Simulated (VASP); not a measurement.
# BAs: convergence, energy and pressure at two fixed cells

BAs, R3m (no. 160), 2 atoms in the cell. LDA (Hedin-Lundqvist); PAW potentials As, B (LDA set). VASP 6.6.1.

Wanted: energy difference within 1 meV/atom; pressure within 0.1 GPa; forces within 0.005 eV/Å; gap on the mesh within 0.01 eV.

Second cell: the displaced cell, volume scaled by 1.03.

The series start from ENCUT (eV): 520; k mesh: 6 x 6 x 6; PREC and ADDGRID: Accurate; LASPH: yes; EDIFF (eV): 1e-7; ALGO and mixing: Normal; LREAL: no; GGA_COMPAT: no. Each series keeps the choices made before it, and each single choice may use up half of a tolerance. Times cover all steps of a run.

## ENCUT (eV)

| ENCUT (eV) | Energy difference (meV/atom) | Pressure (GPa) | Forces, largest deviation (eV/Å) | Gap on the mesh (eV) | Time (s) |
|---|---|---|---|---|---|
| 300 | 11.9 | -3.45 | 0.0006 | 0.798 | 6.3 |
| 350 | 11.8 | -2.91 | 0.0003 | 0.798 | 7.3 |
| 400 | 11.8 | -2.75 | 0.0002 | 0.798 | 7.1 |
| 450 | 11.8 | -2.73 | 0.0002 | 0.798 | 6.9 |
| 520 | 11.8 | -2.75 | 0.0002 | 0.799 | 11 |
| 600 | 11.9 | -2.75 | 0.0001 | 0.799 | 12 |
| 700 | 11.9 | -2.74 | 0.0000 | 0.799 | 16 |
| 800 | 11.9 | -2.73 | 0.0000 | 0.799 | 13 |
| 900 | 11.9 | -2.73 | 0.0000 | 0.799 | 19 |
| 1000 | 11.9 | -2.73 | 0.0000 | 0.799 | 18 |
| 1200 (reference) | 11.9 | -2.73 | 0.0000 | 0.799 | 27 |

Chosen: 400, the loosest value from which every tighter one stays within half of the tolerance.

## k mesh

| k mesh | Energy difference (meV/atom) | Pressure (GPa) | Forces, largest deviation (eV/Å) | Gap on the mesh (eV) | Time (s) |
|---|---|---|---|---|---|
| 4 x 4 x 4 | 10.5 | -2.23 | 0.0196 | 0.843 | 4.9 |
| 6 x 6 x 6 | 11.8 | -2.75 | 0.0027 | 0.798 | 7.1 |
| 8 x 8 x 8 | 11.9 | -2.78 | 0.0004 | 0.713 | 9.8 |
| 12 x 12 x 12 (reference) | 11.9 | -2.78 | 0.0000 | 0.702 | 21 |

Chosen: 12 x 12 x 12; the next looser run is off by more than half of the tolerance, so convergence isn't shown beyond this value.

## PREC and ADDGRID

| PREC and ADDGRID | Energy difference (meV/atom) | Pressure (GPa) | Forces, largest deviation (eV/Å) | Gap on the mesh (eV) | Time (s) |
|---|---|---|---|---|---|
| Low | 11.9 | -2.78 | 0.0000 | 0.702 | 18 |
| Normal | 11.9 | -2.78 | 0.0000 | 0.702 | 18 |
| Accurate | 11.9 | -2.78 | 0.0000 | 0.702 | 21 |
| Accurate, ADDGRID (reference) | 11.9 | -2.78 | 0.0000 | 0.702 | 24 |

Chosen: Low.

## LASPH

| LASPH | Energy difference (meV/atom) | Pressure (GPa) | Forces, largest deviation (eV/Å) | Gap on the mesh (eV) | Time (s) |
|---|---|---|---|---|---|
| no | 11.9 | -2.78 | 0.0000 | 0.702 | 16 |
| yes (reference) | 11.9 | -2.78 | 0.0000 | 0.702 | 18 |

Chosen: no.

## EDIFF (eV)

| EDIFF (eV) | Energy difference (meV/atom) | Pressure (GPa) | Forces, largest deviation (eV/Å) | Gap on the mesh (eV) | Time (s) |
|---|---|---|---|---|---|
| 0.0001 | 11.9 | -3.00 | 0.0001 | 0.699 | 12 |
| 1e-5 | 11.9 | -2.78 | 0.0000 | 0.702 | 13 |
| 1e-6 | 11.9 | -2.78 | 0.0000 | 0.702 | 15 |
| 1e-7 | 11.9 | -2.78 | 0.0000 | 0.702 | 16 |
| 1e-8 (reference) | 11.9 | -2.78 | 0.0000 | 0.702 | 17 |

Chosen: 1e-5.

## ALGO and mixing

| ALGO and mixing | Energy difference (meV/atom) | Pressure (GPa) | Forces, largest deviation (eV/Å) | Gap on the mesh (eV) | Time (s) |
|---|---|---|---|---|---|
| Normal | 11.9 | -2.78 | 0.0000 | 0.702 | 13 |
| Fast | 11.9 | -2.79 | 0.0000 | 0.704 | 15 |
| All | 11.9 | -2.78 | 0.0000 | 0.702 | 14 |
| Damped, TIME 0.4 | 11.9 | -2.78 | 0.0000 | 0.702 | 19 |

Chosen: Normal; no other choice that stays within half of the tolerance saves 30 % of the time.

## LREAL

| LREAL | Energy difference (meV/atom) | Pressure (GPa) | Forces, largest deviation (eV/Å) | Gap on the mesh (eV) | Time (s) |
|---|---|---|---|---|---|
| no | 11.9 | -2.78 | 0.0000 | 0.702 | 13 |
| Auto | 4.8 | -0.41 | 0.0237 | 0.702 | 17 |

Chosen: no.

## GGA_COMPAT

| GGA_COMPAT | Energy difference (meV/atom) | Pressure (GPa) | Forces, largest deviation (eV/Å) | Gap on the mesh (eV) | Time (s) |
|---|---|---|---|---|---|
| no | 11.9 | -2.78 | 0.0000 | 0.702 | 13 |
| yes | 11.9 | -2.78 | 0.0000 | 0.702 | 13 |

Chosen: no.

## All choices together

| Input | Energy difference (meV/atom) | Pressure (GPa) | Forces, largest deviation (eV/Å) | Gap on the mesh (eV) | Time (s) |
|---|---|---|---|---|---|
| program defaults, coarse mesh (naive) | 10.2 | -2.89 | 0.0193 | 0.838 | 2.8 |
| chosen settings | 11.9 | -2.78 | 0.0002 | 0.702 | 13 |
| reference settings throughout | 12.0 | -2.76 | 0.0000 | 0.703 | 148 |

The chosen settings stay within the tolerance of the reference run, but the reference itself isn't shown to be converged in: k mesh.

Values of the reference run: Forces: 0.4325, 0.4325, 0.4325, -0.4325, -0.4325, -0.4325 eV/Å.

## The input

INCAR:
```
PREC = Low
ENCUT = 400
EDIFF = 1E-5
ISMEAR = 0
SIGMA = 0.02
LREAL = F
LASPH = F
GGA_COMPAT = F
ALGO = Normal
NELM = 150
ISIF = 2
LWAVE = F
LCHARG = F
GGA = HL
NBANDS = 11
KPAR = 2
```

KPOINTS:
```
Automatic mesh
0
Gamma
  12 12 12
  0 0 0
```

POSCAR.step1:
```
BAs
1.0
    0.0000000000      2.4121500529      2.4121500529
    2.4121500529      0.0000000000      2.4121500529
    2.4121500529      2.4121500529      0.0000000000
As B
1 1
Direct
    0.7500000000      0.7500000000      0.7500000000
    0.0060430200      0.0060430200      0.0060430200
```

POSCAR.step2:
```
BAs
1.0
    0.0000000000      2.3885000000      2.3885000000
    2.3885000000      0.0000000000      2.3885000000
    2.3885000000      2.3885000000      0.0000000000
As B
1 1
Direct
    0.7500000000      0.7500000000      0.7500000000
    0.0060430200      0.0060430200      0.0060430200
```

Commands (each step's output is kept before the next begins):
```
cat potpaw_LDA.64/As/POTCAR potpaw_LDA.64/B/POTCAR > POTCAR
cp POSCAR.step1 POSCAR
mpirun -np 2 vasp_std > vasp.out
rm WAVECAR CHG
cp POSCAR.step2 POSCAR
mpirun -np 2 vasp_std > vasp.out
```

Limits: One atom is displaced by 0.05 Å on purpose; pressure, forces and gap belong to that cell (POSCAR.step2), and the energy difference is that of POSCAR.step1 less this one.

The chosen input took VASP 6.6.1 13 s on 2 cores (Intel Xeon Platinum 8259CL @ 2.50GHz (Skylake/Cascade Lake)), a shared host.

## An input that fails: cutoff far too low

It runs to its end, but against the unchanged starting input it is off by 9.6 meV/atom in the energy difference, 9.76 GPa in the pressure, 0.0422 eV/Å in the forces, 0.095 eV in the gap on the mesh.

Changes against the starting input:
```
(all steps)
- ENCUT = 520
+ ENCUT = 150
```
